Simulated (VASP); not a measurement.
# NiS (P6_3/mmc) in VASP: a series of runs

NiS is run at these levels: PBEsol; tasks: relaxation of shape and atoms at fixed volume, relaxation of cell and atoms.

Everything below comes from runs of VASP 6.6.1. Logs are shortened: lines on timing, memory, paths and dates and some standing lists are left out, and cuts for length are marked.

**1. The cell of the first run**

It takes space group P6_3/mmc (No. 194, hexagonal). The conventional cell has a = 3.263 Å, b = 3.263 Å, c = 4.862 Å, α = 90.00°, β = 90.00°, γ = 120.00°. Ni (site symmetry -3m) has 6 S at 2.24 Å and 2 Ni at 2.43 Å within 3.0 Å. Within 3.1 Å of S (site symmetry -6m2) lie 6 Ni at 2.24 Å and 6 S at 3.08 Å.

**2. Relaxation of shape and atoms at fixed volume, PBEsol (11.21 Å³/atom)**

INCAR

```
PREC     = Accurate       # precision mode
ENCUT    = 600            # plane-wave cutoff, eV
EDIFF    = 1E-7           # SCF threshold, eV
ISMEAR   = 0              # smearing method
SIGMA    = 0.1            # smearing width, eV
LREAL    = False          # projectors in reciprocal space
LASPH    = True           # aspherical terms in the spheres
NELM     = 100            # most SCF steps
ALGO     = Normal         # electronic algorithm
ISIF     = 4              # what is computed and relaxed
LWAVE    = False          # write WAVECAR
LCHARG   = False          # write CHGCAR
GGA      = PS             # functional
IBRION   = 2              # ionic algorithm
NSW      = 50             # ionic steps
EDIFFG   = -0.01          # ionic threshold
```

KPOINTS

```
Automatic mesh
0
Gamma
  12 12 8
```

POSCAR

```
NiS
1.0
    3.2633792995      0.0000000000      0.0000000000
   -1.6316896498      2.8261693756      0.0000000000
    0.0000000000      0.0000000000      4.8619145708
Ni S
2 2
Direct
    0.0000000000      0.0000000000      0.0000000000
    0.0000000000      0.0000000000      0.5000000000
    0.3333333333      0.6666666667      0.2500000000
    0.6666666667      0.3333333333      0.7500000000
```

Potentials or basis: VASP PAW PBE potentials, release 64 (Ni, S).

Started as:

```
cat potpaw_PBE.64/Ni/POTCAR potpaw_PBE.64/S/POTCAR > POTCAR
mpirun -np 1 vasp_std > vasp.out
```

OUTCAR:

```text
PREC = Accurate
   ENCUT = 600
   EDIFF = 1E-7
   ISMEAR = 0
   LREAL = False
   LASPH = True
   NELM = 100
   ISIF = 4
   GGA = PS
   IBRION = 2
   NSW = 50
   EDIFFG = -0.01

 ion  position               nearest neighbor table
   1  0.000  0.000  0.000-   3 2.24   4 2.24   4 2.24   3 2.24   4 2.24   3 2.24   2 2.43   2 2.43

   2  0.000  0.000  0.500-   3 2.24   4 2.24   4 2.24   3 2.24   4 2.24   3 2.24   1 2.43   1 2.43

   3  0.333  0.667  0.250-   1 2.24   2 2.24   1 2.24   2 2.24   1 2.24   2 2.24
   4  0.667  0.333  0.750-   1 2.24   2 2.24   1 2.24   2 2.24   1 2.24   2 2.24

  LATTYP: Found a hexagonal cell.
 ALAT       =     3.2633792995
 C/A-ratio  =     1.4898404766

  Lattice vectors:

 A1 = (   3.2633792995,   0.0000000000,   0.0000000000)
 A2 = (  -1.6316896498,   2.8261693756,   0.0000000000)
 A3 = (   0.0000000000,   0.0000000000,   4.8619145708)

Analysis of symmetry for initial positions (statically):
=====================================================================
 Subroutine PRICEL returns:
 Original cell was already a primitive cell.

 Routine SETGRP: Setting up the symmetry group for a
 hexagonal supercell.

 Subroutine GETGRP returns: Found 24 space group operations
 (whereof 12 operations were pure point group operations)
 out of a pool of 24 trial point group operations.

The static configuration has the point symmetry D_3d.
 The point group associated with its full space group is D_6h.

Analysis of symmetry for dynamics (positions and initial velocities):
=====================================================================
 Subroutine PRICEL returns:
 Original cell was already a primitive cell.

 Routine SETGRP: Setting up the symmetry group for a
 hexagonal supercell.

 Subroutine GETGRP returns: Found 24 space group operations
 (whereof 12 operations were pure point group operations)
 out of a pool of 24 trial point group operations.

The dynamic configuration has the point symmetry D_3d.
 The point group associated with its full space group is D_6h.

 Subroutine INISYM returns: Found 24 space group operations
 (whereof 12 operations are pure point group operations),
 and found     1 'primitive' translations

----------------------------------------------------------------------------------------

                                     Primitive cell

  volume of cell :      44.8408

  direct lattice vectors                    reciprocal lattice vectors
     3.263379299  0.000000000  0.000000000     0.306430822  0.176917917  0.000000000
    -1.631689650  2.826169376  0.000000000     0.000000000  0.353835835  0.000000000
     0.000000000  0.000000000  4.861914571     0.000000000  0.000000000  0.205680290

  length of vectors
     3.263379299  3.263379300  4.861914571     0.353835835  0.353835835  0.205680290

  position of ions in fractional coordinates (direct lattice)
     0.000000000  0.000000000  0.000000000
     0.000000000  0.000000000  0.500000000
     0.333333333  0.666666667  0.250000000
     0.666666667  0.333333333  0.750000000

  ion indices of the primitive-cell ions
   primitive index   ion index
                 1           1
                 2           2
                 3           3
                 4           4

----------------------------------------------------------------------------------------

 KPOINTS: Automatic mesh

Automatic generation of k-mesh.
 Grid dimensions read from file:
 generate k-points for:   12   12    8

 Generating k-lattice:

  Cartesian coordinates                     Fractional coordinates (reciprocal lattice)
     0.025535902  0.014743160  0.000000000     0.083333333  0.000000000  0.000000000
     0.000000000  0.029486320  0.000000000     0.000000000  0.083333333  0.000000000
     0.000000000  0.000000000  0.025710036     0.000000000  0.000000000  0.125000000

  Length of vectors
     0.029486320  0.029486320  0.025710036

  Shift w.r.t. Gamma in fractional coordinates (k-lattice)
     0.000000000  0.000000000  0.000000000

 Subroutine IBZKPT returns following result:
 ===========================================

 Found     95 irreducible k-points:

 Following reciprocal coordinates:
            Coordinates               Weight
  0.000000  0.000000  0.000000      1.000000
  0.083333  0.000000  0.000000      6.000000
  0.166667  0.000000  0.000000      6.000000
  0.250000  0.000000  0.000000      6.000000
  0.333333  0.000000  0.000000      6.000000
  0.416667  0.000000  0.000000      6.000000
[... 16 lines left out ...]
  0.250000  0.000000  0.125000     12.000000
  0.333333  0.000000  0.125000     12.000000
 [... further k-points ...]
   k-points           NKPTS =     95   k-points in BZ     NKDIM =     95   number of bands    NBANDS=     20
   number of dos      NEDOS =    301   number of ions     NIONS =      4
   total plane-waves  NPLWV =  31360
   dimension x,y,z NGX =    28 NGY =   28 NGZ =   40
   dimension x,y,z NGXF=    56 NGYF=   56 NGZF=   80
   ions per type =               2   2
   NGX,Y,Z   is equivalent  to a cutoff of  14.26, 14.26, 13.68 a.u.
   NGXF,Y,Z  is equivalent  to a cutoff of  28.53, 28.53, 27.35 a.u.
 SYSTEM =  unknown system
   PREC   = accura    normal or accurate (medium, high low for compatibility)
   ISTART =      0    job   : 0-new  1-cont  2-samecut
   ICHARG =      2    charge: 1-file 2-atom 10-const
   ISPIN  =      1    spin polarized calculation?
   LNONCOLLINEAR =      F non collinear calculations
   LSORBIT =      F    spin-orbit coupling
   LASPH  =      T    aspherical Exc in radial PAW
   ENCUT  =  600.0 eV  44.10 Ry    6.64 a.u.   6.52  6.52  9.71*2*pi/ulx,y,z
   NELM   =    100;   NELMIN=  2; NELMDL= -5     # of ELM steps
   EDIFF  = 0.1E-06   stopping-criterion for ELM
   LREAL  =      F    real-space projection
   EDIFFG = -.1E-01   stopping-criterion for IOM
   NSW    =     50    number of steps for IOM
   IBRION =      2    ionic relax: 0-MD 1-quasi-New 2-CG
   NFREE  =      1    steps in history (QN), initial steepest desc. (CG)
   ISIF   =      4    stress and relaxation
   ISYM   =      2    0-nonsym 1-usesym 2-fastsym
   POTIM  = 0.5000    time-step for ionic-motion
   TEBEG  =    0.0;   TEEND  =   0.0 temperature during run
   PSTRESS=    0.0 pullay stress
   NELECT =      32.0000    total number of electrons
   NUPDOWN=      -1.0000    fix difference up-down
   EMIN   =  10.00;   EMAX   =-10.00  energy-range for DOS
   EFERMI =   0.00;   METHOD = LEGACY
   ISMEAR =     0;   SIGMA  =   0.10  broadening in eV -4-tet -1-fermi 0-gaus
   EFERMI_NEDOS =   21; number of points for ismear=-14 and -15
   IALGO  =     38    algorithm
   IMIX   =      4    mixing-type and parameters
     AMIX     =   0.40;   BMIX     =  1.00
     AMIX_MAG =   1.60;   BMIX_MAG =  1.00
  volume/ion in A,a.u.               =      11.21        75.65
  Fermi-wavevector in a.u.,A,eV,Ry     =   1.462965  2.764602 29.120077  2.140265
  Thomas-Fermi vector in A             =   2.579116
   LORBIT       =      0    0 simple, 1 ext, 2 COOP (PROOUT), +10 PAW based schemes
   GGA     = PS    functional components
   LHFCALC =     F    Hartree Fock is set to
   AEXX    =    0.0000 exact exchange contribution
   IVDW    =     0    specifies the selected vdW correction
   LEPSILON=     F    determine dielectric tensor
   LRPA    =     F    only Hartree local field effects (RPA)
 conjugate gradient relaxation of ions
 non-spin polarized calculation
 Gauss-broadening in eV      SIGMA  =   0.10
  energy-cutoff  :      600.00
  volume of cell :       44.84
 maximum number of plane-waves:      1532
 NGX is ok and might be reduce to    28
   NGX = 13   NGY = 13   NGZ = 19

 number of electron      32.0000020 magnetization

 Free energy of the ion-electron system (eV)
  ---------------------------------------------------
  ext. energy  EPLUGINS =         0.00000000
  ---------------------------------------------------
  free energy    TOTEN  =       -22.08082255 eV

  energy without entropy =      -22.06905100  energy(sigma->0) =      -22.07493677

 E-fermi :  11.5556     XC(G=0): -12.9350

 val. band max:       11.5530304397   @ k =   0.3333   0.0000   0.5000
 cond. band min:      11.5626253850   @ k =   0.0833   0.0000   0.3750
 fundamental gap:      0.0095949452
 Fermi energy:        11.5555866536

 k-point     1 :       0.0000    0.0000    0.0000
  band No.  band energies     occupation
      1      -6.0612      2.00000
      2      -2.6337      2.00000
      3       2.1733      2.00000
      4       5.3263      2.00000
      5       5.3263      2.00000
      6       7.1160      2.00000
[... 12 lines left out ...]
     19      14.6374      0.00000
     20      17.8414      0.00000

 k-point     2 :       0.0833    0.0000    0.0000
  band No.  band energies     occupation
      1      -5.9563      2.00000
      2      -2.6118      2.00000
      3       2.2918      2.00000
      4       5.2553      2.00000
      5       5.3440      2.00000
      6       7.0235      2.00000
[... 12 lines left out ...]
     19      15.3479      0.00000
     20      17.8516      0.00000

 k-point     3 :       0.1667    0.0000    0.0000
  band No.  band energies     occupation
      1      -5.6479      2.00000
      2      -2.5572      2.00000
      3       2.6406      2.00000
      4       5.0313      2.00000
      5       5.3907      2.00000
      6       6.3896      2.00000
[... 12 lines left out ...]
     19      16.0589      0.00000
     20      18.2160      0.00000

 k-point     4 :       0.2500    0.0000    0.0000
  band No.  band energies     occupation
      1      -5.1569      2.00000
      2      -2.5055      2.00000
      3       3.1968      2.00000
      4       4.4952      2.00000
      5       5.4469      2.00000
      6       5.4728      2.00000
[... 429 lines left out ...]
 k-point    23 :       0.2500    0.0000    0.1250
  band No.  band energies     occupation
      1      -5.0849      2.00000
      2      -2.6613      2.00000
      3       3.2623      2.00000
      4       4.6737      2.00000
      5       5.4110      2.00000
      6       5.4962      2.00000
[... 12 lines left out ...]
     19      16.2187      0.00000
     20      17.1782      0.00000

 k-point    24 :       0.3333    0.0000    0.1250
  band No.  band energies     occupation
      1      -4.4652      2.00000
      2      -2.6159      2.00000
      3       3.2816      2.00000
      4       4.0943      2.00000
      5       5.1671      2.00000
      6       5.5267      2.00000
[... 12 lines left out ...]
     19      15.9447      0.00000
     20      16.5174      0.00000

 [... further k-points ...]

------------------------ aborting loop because EDIFF is reached ----------------------------------------

  FORCE on cell =-STRESS in cart. coord.  units (eV):
  Direction    XX          YY          ZZ          XY          YZ          ZX
  --------------------------------------------------------------------------------------
  -------------------------------------------------------------------------------------
  Total        7.7862537      7.7862537      7.7788483     -0.0000000     -0.0000000      0.0000000
  in kB      278.2057274    278.2057274    277.9411314     -0.0000000     -0.0000000      0.0000000
  external PRESSURE =     278.1175287 kB  Pullay stress =       0.0000000 kB

 VOLUME and BASIS-vectors are now :
 -----------------------------------------------------------------------------
  energy-cutoff  :      600.00
  volume of cell :       44.84
      direct lattice vectors                 reciprocal lattice vectors
     3.263379299  0.000000000  0.000000000     0.306430822  0.176917917  0.000000000
    -1.631689650  2.826169376  0.000000000     0.000000000  0.353835835  0.000000000
     0.000000000  0.000000000  4.861914571     0.000000000  0.000000000  0.205680290

 POSITION                                       TOTAL-FORCE (eV/Angst)
 -----------------------------------------------------------------------------------
      0.00000      0.00000      0.00000         0.000000      0.000000     -0.000000
      0.00000      0.00000      2.43096         0.000000      0.000000     -0.000000
     -0.00000      1.88411      1.21548         0.000000      0.000000      0.000000
      1.63169      0.94206      3.64644        -0.000000     -0.000000      0.000000
 -----------------------------------------------------------------------------------
    total drift:                               -0.000000      0.000000     -0.000000

  FREE ENERGIE OF THE ION-ELECTRON SYSTEM (eV)
  ---------------------------------------------------
  free  energy   TOTEN  =       -22.0808225459 eV

  energy  without entropy=      -22.0690509960  energy(sigma->0) =      -22.07493677

 reached required accuracy - stopping structural energy minimisation
```

Wall time 66 s (1 thread of Intel Xeon 6975P-C (Granite Rapids), shared host); peak memory 0.24 GiB.

What came out:

* Free energy: -22.0808 eV
* Pressure after relaxing: 27.8 GPa
* Band gap on the k mesh: zero (bands 16 and 17 overlap by 1.02 eV)

Final structure:
```
Ni S
1.0
     3.26338    0.00000    0.00000
    -1.63169    2.82617    0.00000
     0.00000    0.00000    4.86191
Ni S
2 2
Direct
  0.00000 0.00000 0.00000
  0.00000 0.00000 0.50000
  0.33333 0.66667 0.25000
  0.66667 0.33333 0.75000
```

Caveat: the PAW data sets were made with another functional, which shifts forces and pressure a little; the run has no spin polarisation. With open d or f shells a metallic result of PBEsol can be an artefact of self-interaction; +U or a hybrid may open a gap.

**3. Relaxation of shape and atoms at fixed volume, PBEsol (11.59 Å³/atom)**

This run uses another cell than the first one, of 11.59 Å³/atom.

INCAR

```
  ALGO = Normal
  EDIFF = 1E-7
  EDIFFG = -0.01
  ENCUT = 600
  GGA = PS
  IBRION = 2
  ISIF = 4
  ISMEAR = 0
  LASPH = T
  LCHARG = F
  LREAL = F
  LWAVE = F
  NELM = 100
  NSW = 50
  PREC = Accurate
  SIGMA = 0.1
```

KPOINTS

```
k-points
0
Gamma
  12 12 8
```

POSCAR

```
NiS
1.0
    3.3000495520      0.0000000000      0.0000000000
   -1.6500247760      2.8579267457      0.0000000000
    0.0000000000      0.0000000000      4.9165473972
Ni S
2 2
Direct
    0.0000000000      0.0000000000      0.0000000000
    0.0000000000      0.0000000000      0.5000000000
    0.3333333333      0.6666666667      0.2500000000
    0.6666666667      0.3333333333      0.7500000000
```

Potentials or basis: VASP PAW PBE potentials, release 64 (Ni, S).

Started as:

```
cat potpaw_PBE.64/Ni/POTCAR potpaw_PBE.64/S/POTCAR > POTCAR
mpirun -np 1 vasp_std > vasp.out
```

Wall time 63 s (1 thread of Intel Xeon 6975P-C (Granite Rapids), shared host); peak memory 0.24 GiB.

Results (log left out):

* Free energy: -22.3036 eV
* Pressure after relaxing: 19.0 GPa
* Band gap on the k mesh: zero (bands 16 and 17 overlap by 0.99 eV)

Final structure:
```
Ni S
1.0
     3.30005    0.00000    0.00000
    -1.65002    2.85793    0.00000
     0.00000    0.00000    4.91655
Ni S
2 2
Direct
  0.00000 0.00000 0.00000
  0.00000 0.00000 0.50000
  0.33333 0.66667 0.25000
  0.66667 0.33333 0.75000
```

Levels at points of the mesh, in eV from the Fermi level:
| k point | band 14 | band 15 | band 16 | band 17 | band 18 | band 19 |
| --- | --- | --- | --- | --- | --- | --- |
| (0.00, 0.00, 0.00) | -1.83 | -0.64 | -0.36 | 1.81 | 1.81 | 3.14 |
| (0.50, 0.00, 0.00) | -1.80 | -1.66 | -0.80 | 0.77 | 1.98 | 4.56 |
| (0.00, 0.00, 0.50) | -1.84 | 0.69 | 0.69 | 0.69 | 0.69 | 5.54 |
| (0.50, 0.00, 0.50) | -2.03 | -0.57 | -0.57 | 0.59 | 0.59 | 3.81 |

Caveat: the PAW data sets were made with another functional, which shifts forces and pressure a little; the run has no spin polarisation. Spin polarisation is off, so any magnetic state and its effect on volume and gap are missing.

(Part 1 of 2 ends here.)

The gap in the log of VASP goes by the Fermi energy; the results here count the filled bands.